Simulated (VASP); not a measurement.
# Zr in VASP: relaxation of the atoms with PBE

Aim: the relaxation of the atoms of Zr with PBE.

Program: VASP 6.6.1. These are calculated values, not measurements. Logs are shortened: lines on timing, memory, paths and dates and some standing lists are left out, and cuts for length are marked.

## (1) The cell of the first run

The cell holds a slab with vacuum, 5 atoms: a = 3.189 Å, b = 3.189 Å, c = 27.415 Å, α = 90.00°, β = 90.00°, γ = 120.00°.

## (2) Relaxation of the atoms, PBE

INCAR

```
PREC = Accurate
ENCUT = 520
EDIFF = 1E-7
ISMEAR = 0
SIGMA = 0.1
LREAL = False
LASPH = True
NELM = 80
ALGO = Normal
ISIF = 2
LWAVE = False
LCHARG = False
LDIPOL = True
IDIPOL = 3
DIPOL = 0.5 0.5 0.500
GGA = PE
IBRION = 2
NSW = 60
EDIFFG = -0.04
```

KPOINTS

```
regular mesh
0
Gamma
  9 9 1
```

POSCAR

```
Zr
1.0
    3.1890515800      0.0000000000      0.0000000000
   -1.5945257900      2.7617996800      0.0000000000
    0.0000000000      0.0000000000     27.4153990523
Zr
5
Selective dynamics
Direct
    0.6666666700      0.3333333300      0.3100447301  F F F
    0.3333333300      0.6666666700      0.4050223702  F F F
    0.0000000000      0.0000000000      0.5000000000  T T T
    0.6666666700      0.3333333300      0.5949776298  T T T
    0.3333333300      0.6666666700      0.6899552699  T T T
```

Potentials or basis: VASP PAW PBE potentials, release 64 (Zr_sv).

Run with:

```
$ cat potpaw_PBE.64/Zr_sv/POTCAR > POTCAR
$ mpirun -np 1 vasp_std > vasp.out
```

OUTCAR:

```text
PREC = Accurate
   ENCUT = 520
   EDIFF = 1E-7
   ISMEAR = 0
   LREAL = False
   LASPH = True
   NELM = 80
   ISIF = 2
   GGA = PE
   IBRION = 2
   NSW = 60
   EDIFFG = -0.04

 ion  position               nearest neighbor table
   1  0.667  0.333  0.310-   2 3.19   2 3.19   2 3.19
   2  0.333  0.667  0.405-   3 3.19   3 3.19   3 3.19   1 3.19   1 3.19   1 3.19
   3  0.000  0.000  0.500-   2 3.19   4 3.19   2 3.19   4 3.19   4 3.19   2 3.19
   4  0.667  0.333  0.595-   3 3.19   3 3.19   3 3.19   5 3.19   5 3.19   5 3.19
   5  0.333  0.667  0.690-   4 3.19   4 3.19   4 3.19

  LATTYP: Found a hexagonal cell.
 ALAT       =     3.1890515800
 C/A-ratio  =     8.5967248771

  Lattice vectors:

 A1 = (   3.1890515800,   0.0000000000,   0.0000000000)
 A2 = (  -1.5945257900,   2.7617996800,   0.0000000000)
 A3 = (   0.0000000000,   0.0000000000,  27.4153990523)

Analysis of symmetry for initial positions (statically):
=====================================================================
 Subroutine PRICEL returns:
 Original cell was already a primitive cell.

 Routine SETGRP: Setting up the symmetry group for a
 hexagonal supercell.

 Subroutine GETGRP returns: Found 12 space group operations
 (whereof 12 operations were pure point group operations)
 out of a pool of 24 trial point group operations.

The static configuration has the point symmetry D_3d.

Analysis of symmetry for dynamics (positions and initial velocities):
=====================================================================
 Subroutine PRICEL returns:
 Original cell was already a primitive cell.

 Routine SETGRP: Setting up the symmetry group for a
 hexagonal supercell.

 Subroutine GETGRP returns: Found 12 space group operations
 (whereof 12 operations were pure point group operations)
 out of a pool of 24 trial point group operations.

The dynamic configuration has the point symmetry D_3d.

Analysis of constrained symmetry for selective dynamics:
=====================================================================
 Subroutine PRICEL returns:
 Original cell was already a primitive cell.

 Routine SETGRP: Setting up the symmetry group for a
 hexagonal supercell.

 Subroutine GETGRP returns: Found  6 space group operations
 (whereof  6 operations were pure point group operations)
 out of a pool of 24 trial point group operations.

The constrained configuration has the point symmetry C_3v.

 Subroutine INISYM returns: Found  6 space group operations
 (whereof  6 operations are pure point group operations),
 and found     1 'primitive' translations

----------------------------------------------------------------------------------------

                                     Primitive cell

  volume of cell :     241.4617

  direct lattice vectors                    reciprocal lattice vectors
     3.189051580  0.000000000  0.000000000     0.313572852  0.181041371  0.000000000
    -1.594525790  2.761799680  0.000000000     0.000000000  0.362082742  0.000000000
     0.000000000  0.000000000 27.415399052     0.000000000  0.000000000  0.036475851

  length of vectors
     3.189051580  3.189051578 27.415399052     0.362082741  0.362082742  0.036475851

  position of ions in fractional coordinates (direct lattice)
     0.666666670  0.333333330  0.310044730
     0.333333330  0.666666670  0.405022370
     0.000000000  0.000000000  0.500000000
     0.666666670  0.333333330  0.594977630
     0.333333330  0.666666670  0.689955270

  ion indices of the primitive-cell ions
   primitive index   ion index
                 1           1
                 2           2
                 3           3
                 4           4
                 5           5

----------------------------------------------------------------------------------------

 KPOINTS: regular mesh

Automatic generation of k-mesh.
 Grid dimensions read from file:
 generate k-points for:    9    9    1

 Generating k-lattice:

  Cartesian coordinates                     Fractional coordinates (reciprocal lattice)
     0.034841428  0.020115708  0.000000000     0.111111111 -0.000000000  0.000000000
     0.000000000  0.040231416  0.000000000     0.000000000  0.111111111  0.000000000
     0.000000000  0.000000000  0.036475851     0.000000000  0.000000000  1.000000000

  Length of vectors
     0.040231416  0.040231416  0.036475851

  Shift w.r.t. Gamma in fractional coordinates (k-lattice)
     0.000000000  0.000000000  0.000000000

 Subroutine IBZKPT returns following result:
 ===========================================

 Found     12 irreducible k-points:

 Following reciprocal coordinates:
            Coordinates               Weight
  0.000000  0.000000  0.000000      1.000000
  0.111111 -0.000000  0.000000      6.000000
  0.222222 -0.000000  0.000000      6.000000
  0.333333 -0.000000  0.000000      6.000000
  0.444444 -0.000000  0.000000      6.000000
  0.111111  0.111111  0.000000      6.000000
  0.222222  0.111111  0.000000     12.000000
  0.333333  0.111111  0.000000     12.000000
  0.444444  0.111111  0.000000      6.000000
  0.222222  0.222222  0.000000      6.000000
  0.333333  0.222222  0.000000     12.000000
  0.333333  0.333333  0.000000      2.000000
   k-points           NKPTS =     12   k-points in BZ     NKDIM =     12   number of bands    NBANDS=     36
   number of dos      NEDOS =    301   number of ions     NIONS =      5
   total plane-waves  NPLWV = 120960
   dimension x,y,z NGX =    24 NGY =   24 NGZ =  210
   dimension x,y,z NGXF=    48 NGYF=   48 NGZF=  420
   ions per type =               5
   NGX,Y,Z   is equivalent  to a cutoff of  12.51, 12.51, 12.73 a.u.
   NGXF,Y,Z  is equivalent  to a cutoff of  25.02, 25.02, 25.47 a.u.
 SYSTEM =  unknown system
   PREC   = accura    normal or accurate (medium, high low for compatibility)
   ISTART =      0    job   : 0-new  1-cont  2-samecut
   ICHARG =      2    charge: 1-file 2-atom 10-const
   ISPIN  =      1    spin polarized calculation?
   LNONCOLLINEAR =      F non collinear calculations
   LSORBIT =      F    spin-orbit coupling
   LASPH  =      T    aspherical Exc in radial PAW
   ENCUT  =  520.0 eV  38.22 Ry    6.18 a.u.   5.93  5.93 50.97*2*pi/ulx,y,z
   NELM   =     80;   NELMIN=  2; NELMDL= -5     # of ELM steps
   EDIFF  = 0.1E-06   stopping-criterion for ELM
   LREAL  =      F    real-space projection
   EDIFFG = -.4E-01   stopping-criterion for IOM
   NSW    =     60    number of steps for IOM
   IBRION =      2    ionic relax: 0-MD 1-quasi-New 2-CG
   NFREE  =      1    steps in history (QN), initial steepest desc. (CG)
   ISIF   =      2    stress and relaxation
   ISYM   =      2    0-nonsym 1-usesym 2-fastsym
   POTIM  = 0.5000    time-step for ionic-motion
   TEBEG  =    0.0;   TEEND  =   0.0 temperature during run
   PSTRESS=    0.0 pullay stress
   NELECT =      60.0000    total number of electrons
   NUPDOWN=      -1.0000    fix difference up-down
   EMIN   =  10.00;   EMAX   =-10.00  energy-range for DOS
   EFERMI =   0.00;   METHOD = LEGACY
   ISMEAR =     0;   SIGMA  =   0.10  broadening in eV -4-tet -1-fermi 0-gaus
   EFERMI_NEDOS =   21; number of points for ismear=-14 and -15
   IALGO  =     38    algorithm
   IMIX   =      4    mixing-type and parameters
     AMIX     =   0.40;   BMIX     =  1.00
     AMIX_MAG =   1.60;   BMIX_MAG =  1.00
  volume/ion in A,a.u.               =      48.29       325.89
  Fermi-wavevector in a.u.,A,eV,Ry     =   1.029222  1.944948 14.412629  1.059298
  Thomas-Fermi vector in A             =   2.163259
   LORBIT       =      0    0 simple, 1 ext, 2 COOP (PROOUT), +10 PAW based schemes
   GGA     = PE    functional components
   LHFCALC =     F    Hartree Fock is set to
   AEXX    =    0.0000 exact exchange contribution
   IVDW    =     0    specifies the selected vdW correction
   LEPSILON=     F    determine dielectric tensor
   LRPA    =     F    only Hartree local field effects (RPA)
 conjugate gradient relaxation of ions
 non-spin polarized calculation
 Gauss-broadening in eV      SIGMA  =   0.10
  energy-cutoff  :      520.00
  volume of cell :      241.46
 maximum number of plane-waves:      6540
 NGX is ok and might be reduce to    24
   NGX = 11   NGY = 11   NGZ =101

--------------------------------------- Ionic step        1  -------------------------------------------

 number of electron      60.0000001 magnetization

 Free energy of the ion-electron system (eV)
  ---------------------------------------------------
  ext. energy  EPLUGINS =         0.00000000
  ---------------------------------------------------
  free energy    TOTEN  =       -40.74460518 eV

  energy without entropy =      -40.70472035  energy(sigma->0) =      -40.72466276

------------------------ aborting loop because EDIFF is reached ----------------------------------------

  FORCE on cell =-STRESS in cart. coord.  units (eV):
  Direction    XX          YY          ZZ          XY          YZ          ZX
  --------------------------------------------------------------------------------------
  -------------------------------------------------------------------------------------
  Total       -1.4890044     -1.4890044     -1.4446761     -0.0000000      0.0000000      0.0000000
  in kB       -9.8800301     -9.8800301     -9.5858975     -0.0000000      0.0000000      0.0000000
  external PRESSURE =      -9.7819859 kB  Pullay stress =       0.0000000 kB
[... 143 lines left out ...]
--------------------------------------- Ionic step        5  -------------------------------------------

 number of electron      60.0000000 magnetization

------------------------ aborting loop because EDIFF is reached ----------------------------------------

 vacuum level on the upper side and lower side of the slab       (xc-potential included)        -0.037         0.021

  FORCE on cell =-STRESS in cart. coord.  units (eV):
  Direction    XX          YY          ZZ          XY          YZ          ZX
  --------------------------------------------------------------------------------------
  -------------------------------------------------------------------------------------
  Total       -1.2176886     -1.2176886     -0.9368295      0.0000000      0.0000000      0.0000000
  in kB       -8.0797615     -8.0797614     -6.2161695      0.0000000      0.0000000      0.0000000
  external PRESSURE =      -7.4585641 kB  Pullay stress =       0.0000000 kB

 VOLUME and BASIS-vectors are now :
 -----------------------------------------------------------------------------
  energy-cutoff  :      520.00
  volume of cell :      241.46
      direct lattice vectors                 reciprocal lattice vectors
     3.189051580  0.000000000  0.000000000     0.313572852  0.181041371  0.000000000
    -1.594525790  2.761799680  0.000000000     0.000000000  0.362082742  0.000000000
     0.000000000  0.000000000 27.415399052     0.000000000  0.000000000  0.036475851
[... 11 lines left out ...]
  FREE ENERGIE OF THE ION-ELECTRON SYSTEM (eV)
  ---------------------------------------------------
  free  energy   TOTEN  =       -40.7698368426 eV

  energy  without entropy=      -40.7305127692  energy(sigma->0) =      -40.75017481

 dipolmoment           0.000000      0.000000      0.010673 electrons x Angstroem

--------------------------------------- Ionic step        6  -------------------------------------------

 number of electron      60.0000000 magnetization

 dipolmoment           0.000000      0.000000     -0.001993 electrons x Angstroem

 Free energy of the ion-electron system (eV)
  ---------------------------------------------------
  ext. energy  EPLUGINS =         0.00000000
  ---------------------------------------------------
  free energy    TOTEN  =       -40.77058834 eV

  energy without entropy =      -40.73140395  energy(sigma->0) =      -40.75099615

 E-fermi :   2.2616     XC(G=0):  -6.0325

 val. band max:        2.1793066552   @ k =   0.2222   0.1111   0.0000
 cond. band min:       2.2669863968   @ k =   0.3333   0.2222   0.0000
 fundamental gap:      0.0876797416
 Fermi energy:         2.2616381760

 k-point     1 :       0.0000    0.0000    0.0000
  band No.  band energies     occupation
      1     -46.7120      2.00000
      2     -46.6908      2.00000
      3     -46.4446      2.00000
      4     -46.3936      2.00000
      5     -46.3410      2.00000
      6     -25.0231      2.00000
[... 457 lines left out ...]
     35       2.5000      0.00075
     36       2.5335      0.00012

------------------------ aborting loop because EDIFF is reached ----------------------------------------

 vacuum level on the upper side and lower side of the slab       (xc-potential included)        -0.093        -0.072

  FORCE on cell =-STRESS in cart. coord.  units (eV):
  Direction    XX          YY          ZZ          XY          YZ          ZX
  --------------------------------------------------------------------------------------
  -------------------------------------------------------------------------------------
  Total       -1.1962486     -1.1962486     -0.8896311      0.0000000     -0.0000000      0.0000000
  in kB       -7.9375002     -7.9375002     -5.9029926      0.0000000     -0.0000000      0.0000000
  external PRESSURE =      -7.2593310 kB  Pullay stress =       0.0000000 kB

 VOLUME and BASIS-vectors are now :
 -----------------------------------------------------------------------------
  energy-cutoff  :      520.00
  volume of cell :      241.46
      direct lattice vectors                 reciprocal lattice vectors
     3.189051580  0.000000000  0.000000000     0.313572852  0.181041371  0.000000000
    -1.594525790  2.761799680  0.000000000     0.000000000  0.362082742  0.000000000
     0.000000000  0.000000000 27.415399052     0.000000000  0.000000000  0.036475851
[... 11 lines left out ...]
  FREE ENERGIE OF THE ION-ELECTRON SYSTEM (eV)
  ---------------------------------------------------
  free  energy   TOTEN  =       -40.7705883395 eV

  energy  without entropy=      -40.7314039544  energy(sigma->0) =      -40.75099615

 reached required accuracy - stopping structural energy minimisation

 vacuum level on the upper side and lower side of the slab         6.345         6.374
```

It took 11 min on 1 thread of Intel Xeon Platinum 8488C (Sapphire Rapids), shared host; peak memory 0.38 GiB.

Results:

```
Free energy               : -40.7706 eV
Energy gained by relaxing : 5.2 meV/atom
Ionic steps               : 6
Band gap on the k mesh    : zero (band 30 reaches 3.00 eV, above the bottom of band 31 at 1.82 eV)
```

The path:
```tsv
step	energy change (eV)	largest force on free atoms (eV/Å)	pressure (GPa)
1	0.0000	0.4705	-0.98
2	-0.0145	0.3049	-0.91
3	-0.0242	0.1275	-0.77
4	-0.0243	0.1322	-0.76
5	-0.0252	0.0889	-0.75
6	-0.0260	0.0198	-0.73
```

Final structure:
```
Zr
1.0
     3.18905    0.00000    0.00000
    -1.59453    2.76180    0.00000
     0.00000    0.00000   27.41540
Zr
5
Direct
  0.66667 0.33333 0.31004
  0.33333 0.66667 0.40502
  0.00000 0.00000 0.50090
  0.66667 0.33333 0.59722
  0.33333 0.66667 0.68795
```
